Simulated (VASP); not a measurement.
# CuF2 (I4/mmm) in VASP: settings compared, part 3 of 3

VASP 6.6.1. Earlier steps stand in the parts before.

### Step 5. Single point, r2SCAN

Input file POSCAR:

```
CuF2
1.0
   -1.8663990000      1.8663990000      5.9669310000
    1.8663990000     -1.8663990000      5.9669310000
    1.8663990000      1.8663990000     -5.9669310000
Cu F
1 2
Direct
    0.0000000000      0.0000000000      0.0000000000
    0.5000000000      0.0000000000      0.5000000000
    0.0000000000      0.5000000000      0.5000000000
```

Input file INCAR.step1:

```
PREC = Accurate
ENCUT = 660
ISMEAR = 1
SIGMA = 0.3
LREAL = F
LASPH = T
NELM = 120
NBANDS = 20
GGA = PE
ALGO = Normal
EDIFF = 1E-5
LWAVE = T
LCHARG = F
GGA_COMPAT = F
```

Input file INCAR.step2:

```
PREC = Accurate
ENCUT = 660
EDIFF = 1E-6
ISMEAR = 1
SIGMA = 0.3
LREAL = F
LASPH = T
NELM = 120
ALGO = Normal
ISIF = 2
LWAVE = F
LCHARG = T
METAGGA = R2SCAN
LMIXTAU = T
LELF = T
LVHAR = T
NBANDS = 20
ISTART = 1
GGA_COMPAT = F
```

Input file KPOINTS:

```
Automatic mesh
0
Gamma
  7 7 7
```

Potentials or basis: VASP PAW PBE potentials, release 64 (Cu, F).

Command:

```console
cat potpaw_PBE.64/Cu/POTCAR potpaw_PBE.64/F/POTCAR > POTCAR
cp INCAR.step1 INCAR
mpirun -np 1 vasp_std > vasp.out
cp INCAR.step2 INCAR
mpirun -np 1 vasp_std > vasp.out
```

OUTCAR:

```text
PREC = Accurate
   ENCUT = 660
   EDIFF = 1E-6
   ISMEAR = 1
   LREAL = F
   LASPH = T
   NELM = 120
   ISIF = 2
   METAGGA = R2SCAN
   ISTART = 1

 ion  position               nearest neighbor table
   1  0.000  0.000  0.000-   2 1.87   3 1.87   3 1.87   2 1.87
   2  0.500  0.000  0.500-   1 1.87   1 1.87
   3  0.000  0.500  0.500-   1 1.87   1 1.87

  LATTYP: Found a body centered tetragonal cell.
 ALAT       =     3.7327980000
 C/A-ratio  =     3.1970286096

  Lattice vectors:

 A1 = (  -1.8663990000,   1.8663990000,   5.9669310000)
 A2 = (   1.8663990000,  -1.8663990000,   5.9669310000)
 A3 = (   1.8663990000,   1.8663990000,  -5.9669310000)

Analysis of symmetry for initial positions (statically):
=====================================================================
 Subroutine PRICEL returns:
 Original cell was already a primitive cell.

 Routine SETGRP: Setting up the symmetry group for a
 body centered tetragonal supercell.

 Subroutine GETGRP returns: Found 16 space group operations
 (whereof 16 operations were pure point group operations)
 out of a pool of 16 trial point group operations.

The static configuration has the point symmetry D_4h.

Analysis of symmetry for dynamics (positions and initial velocities):
=====================================================================
 Subroutine PRICEL returns:
 Original cell was already a primitive cell.

 Routine SETGRP: Setting up the symmetry group for a
 body centered tetragonal supercell.

 Subroutine GETGRP returns: Found 16 space group operations
 (whereof 16 operations were pure point group operations)
 out of a pool of 16 trial point group operations.

The dynamic configuration has the point symmetry D_4h.

 Subroutine INISYM returns: Found 16 space group operations
 (whereof 16 operations are pure point group operations),
 and found     1 'primitive' translations

----------------------------------------------------------------------------------------

                                     Primitive cell

  volume of cell :      83.1419

  direct lattice vectors                    reciprocal lattice vectors
    -1.866399000  1.866399000  5.966931000     0.000000000  0.267895557  0.083795170
     1.866399000 -1.866399000  5.966931000     0.267895557  0.000000000  0.083795170
     1.866399000  1.866399000 -5.966931000     0.267895557  0.267895557  0.000000000

  length of vectors
     6.524657540  6.524657540  6.524657540     0.280694959  0.280694959  0.378861530

  position of ions in fractional coordinates (direct lattice)
     0.000000000  0.000000000  0.000000000
     0.500000000  0.000000000  0.500000000
     0.000000000  0.500000000  0.500000000

  ion indices of the primitive-cell ions
   primitive index   ion index
                 1           1
                 2           2
                 3           3

----------------------------------------------------------------------------------------

 KPOINTS: Automatic mesh

Automatic generation of k-mesh.
 Grid dimensions read from file:
 generate k-points for:    7    7    7

 Generating k-lattice:

  Cartesian coordinates                     Fractional coordinates (reciprocal lattice)
     0.000000000  0.038270794  0.011970739     0.142857143  0.000000000  0.000000000
     0.038270794  0.000000000  0.011970739     0.000000000  0.142857143  0.000000000
     0.038270794  0.038270794  0.000000000     0.000000000  0.000000000  0.142857143

  Length of vectors
     0.040099280  0.040099280  0.054123076

  Shift w.r.t. Gamma in fractional coordinates (k-lattice)
     0.000000000  0.000000000  0.000000000

 Subroutine IBZKPT returns following result:
 ===========================================

 Found     40 irreducible k-points:

 Following reciprocal coordinates:
            Coordinates               Weight
  0.000000  0.000000  0.000000      1.000000
  0.142857 -0.000000  0.000000      8.000000
  0.285714  0.000000  0.000000      8.000000
  0.428571 -0.000000  0.000000      8.000000
  0.142857  0.142857  0.000000      8.000000
  0.285714  0.142857  0.000000     16.000000
[... 16 lines left out ...]
 -0.142857  0.285714  0.142857      8.000000
 -0.428571  0.428571  0.142857      8.000000
 [... further k-points ...]
   k-points           NKPTS =     40   k-points in BZ     NKDIM =     40   number of bands    NBANDS=     20
   number of dos      NEDOS =    301   number of ions     NIONS =      3
   total plane-waves  NPLWV = 175616
   dimension x,y,z NGX =    56 NGY =   56 NGZ =   56
   dimension x,y,z NGXF=   112 NGYF=  112 NGZF=  112
   ions per type =               1   2
   NGX,Y,Z   is equivalent  to a cutoff of  14.27, 14.27, 14.27 a.u.
   NGXF,Y,Z  is equivalent  to a cutoff of  28.54, 28.54, 28.54 a.u.
 SYSTEM =  unknown system
   PREC   = accura    normal or accurate (medium, high low for compatibility)
   ISTART =      1    job   : 0-new  1-cont  2-samecut
   ICHARG =      0    charge: 1-file 2-atom 10-const
   ISPIN  =      1    spin polarized calculation?
   LNONCOLLINEAR =      F non collinear calculations
   LSORBIT =      F    spin-orbit coupling
   LASPH  =      T    aspherical Exc in radial PAW
   ENCUT  =  660.0 eV  48.51 Ry    6.96 a.u.  13.67 13.67 13.67*2*pi/ulx,y,z
   NELM   =    120;   NELMIN=  2; NELMDL=  0     # of ELM steps
   EDIFF  = 0.1E-05   stopping-criterion for ELM
   LREAL  =      F    real-space projection
   EDIFFG = 0.1E-04   stopping-criterion for IOM
   NSW    =      0    number of steps for IOM
   IBRION =     -1    ionic relax: 0-MD 1-quasi-New 2-CG
   NFREE  =      0    steps in history (QN), initial steepest desc. (CG)
   ISIF   =      2    stress and relaxation
   ISYM   =      2    0-nonsym 1-usesym 2-fastsym
   POTIM  = 0.5000    time-step for ionic-motion
   TEBEG  =    0.0;   TEEND  =   0.0 temperature during run
   PSTRESS=    0.0 pullay stress
   NELECT =      25.0000    total number of electrons
   NUPDOWN=      -1.0000    fix difference up-down
   EMIN   =  10.00;   EMAX   =-10.00  energy-range for DOS
   EFERMI =   0.00;   METHOD = LEGACY
   ISMEAR =     1;   SIGMA  =   0.30  broadening in eV -4-tet -1-fermi 0-gaus
   EFERMI_NEDOS =   21; number of points for ismear=-14 and -15
   IALGO  =     38    algorithm
   IMIX   =      4    mixing-type and parameters
     AMIX     =   0.40;   BMIX     =  1.00
     AMIX_MAG =   1.60;   BMIX_MAG =  1.00
  volume/ion in A,a.u.               =      27.71       187.02
  Fermi-wavevector in a.u.,A,eV,Ry     =   1.096768  2.072591 16.366454  1.202900
  Thomas-Fermi vector in A             =   2.233116
   LORBIT       =      0    0 simple, 1 ext, 2 COOP (PROOUT), +10 PAW based schemes
   METAGGA = R2SCAN    functional components
   LHFCALC =     F    Hartree Fock is set to
   AEXX    =    0.0000 exact exchange contribution
   IVDW    =     0    specifies the selected vdW correction
   LEPSILON=     F    determine dielectric tensor
   LRPA    =     F    only Hartree local field effects (RPA)
 non-spin polarized calculation
 Methfessel and Paxton  Order N= 1 SIGMA  =   0.30
  energy-cutoff  :      660.00
  volume of cell :       83.14
 maximum number of plane-waves:      3225
   NGX = 27   NGY = 27   NGZ = 27

 number of electron      24.9999998 magnetization

 Free energy of the ion-electron system (eV)
  ---------------------------------------------------
  ext. energy  EPLUGINS =         0.00000000
  ---------------------------------------------------
  free energy    TOTEN  =       -21.65764792 eV

  energy without entropy =      -21.65331224  energy(sigma->0) =      -21.65620269

 E-fermi :  -3.3386     XC(G=0):  -5.6501

 val. band max:       -3.4858077939   @ k =  -0.4286   0.4286   0.2857
 cond. band min:      -3.1577908247   @ k =  -0.2857   0.2857   0.1429
 fundamental gap:      0.3280169692
 Fermi energy:        -3.3386472880

 k-point     1 :       0.0000    0.0000    0.0000
  band No.  band energies     occupation
      1     -27.4417      2.00000
      2     -26.7614      2.00000
      3      -8.7489      2.00000
      4      -8.7489      2.00000
      5      -7.4833      2.00000
      6      -6.4310      2.00000
[... 12 lines left out ...]
     19      12.0085      0.00000
[... 513 lines left out ...]
      4      -9.4977      2.00000
      5      -8.4674      2.00000
      6      -7.5823      2.00000
[... 12 lines left out ...]
     19      10.5077      0.00000
     20      10.5967      0.00000

 [... further k-points ...]

------------------------ aborting loop because EDIFF is reached ----------------------------------------

  FORCE on cell =-STRESS in cart. coord.  units (eV):
  Direction    XX          YY          ZZ          XY          YZ          ZX
  --------------------------------------------------------------------------------------
  -------------------------------------------------------------------------------------
  Total       -0.6723352     -0.6723352     -0.1586629      0.0000000      0.0000000      0.0000000
  in kB      -12.9561650    -12.9561650     -3.0574967      0.0000000      0.0000000      0.0000000
  external PRESSURE =      -9.6566089 kB  Pullay stress =       0.0000000 kB

 VOLUME and BASIS-vectors are now :
 -----------------------------------------------------------------------------
  energy-cutoff  :      660.00
  volume of cell :       83.14
      direct lattice vectors                 reciprocal lattice vectors
    -1.866399000  1.866399000  5.966931000     0.000000000  0.267895557  0.083795170
     1.866399000 -1.866399000  5.966931000     0.267895557  0.000000000  0.083795170
     1.866399000  1.866399000 -5.966931000     0.267895557  0.267895557  0.000000000

 POSITION                                       TOTAL-FORCE (eV/Angst)
 -----------------------------------------------------------------------------------
      0.00000      0.00000      0.00000         0.000000      0.000000      0.000000
      0.00000      1.86640      0.00000         0.000000     -0.000000      0.000000
      1.86640      0.00000      0.00000        -0.000000      0.000000     -0.000000
 -----------------------------------------------------------------------------------
    total drift:                                0.000000      0.000000      0.000000

  FREE ENERGIE OF THE ION-ELECTRON SYSTEM (eV)
  ---------------------------------------------------
  free  energy   TOTEN  =       -21.6576479202 eV

  energy  without entropy=      -21.6533122412  energy(sigma->0) =      -21.65620269
```

It took 31 min on 1 thread of Intel Xeon 8259CL, shared host; peak memory 0.51 GiB.

Results:

```yaml
Free_energy: -21.6576 eV
Pressure: -1.0 GPa
Band_gap_on_the_k_mesh: zero (an odd number of electrons rules out a gap without spin polarisation)
```

Caveat: so wide a smearing shifts energies and pressures; the PAW data sets were made with another functional, which shifts forces and pressure a little; an odd number of electrons without spin polarisation forces a metal; a magnetic or distorted state may lie lower.

### Step 6. Overview

```tsv
level	potentials or basis	cutoff (eV)	gap on the mesh (eV)	pressure (GPa)
BLYP	VASP PAW PBE potentials, release 64 (Cu, F)	600	none	1.9
LDA	VASP PAW LDA potentials, release 64 (Cu, F)	600	none	-3.3
PBEsol	VASP PAW PBE potentials, release 64 (Cu, F)	600	none	-1.1
r2SCAN	VASP PAW PBE potentials, release 64 (Cu, F)	660	none	-1.0
```

Alike in all rows: task single point; no spin polarisation; cell as given; k mesh 7 × 7 × 7; smearing methfessel-paxton 0.3 eV.

Caveats: so wide a smearing shifts energies and pressures; an odd number of electrons without spin polarisation forces a metal; a magnetic or distorted state may lie lower; the PAW data sets were made with another functional, which shifts forces and pressure a little (at least some runs); the cell stands under tension (at least some runs).

Absolute energies hang on the potentials; compare differences alone.
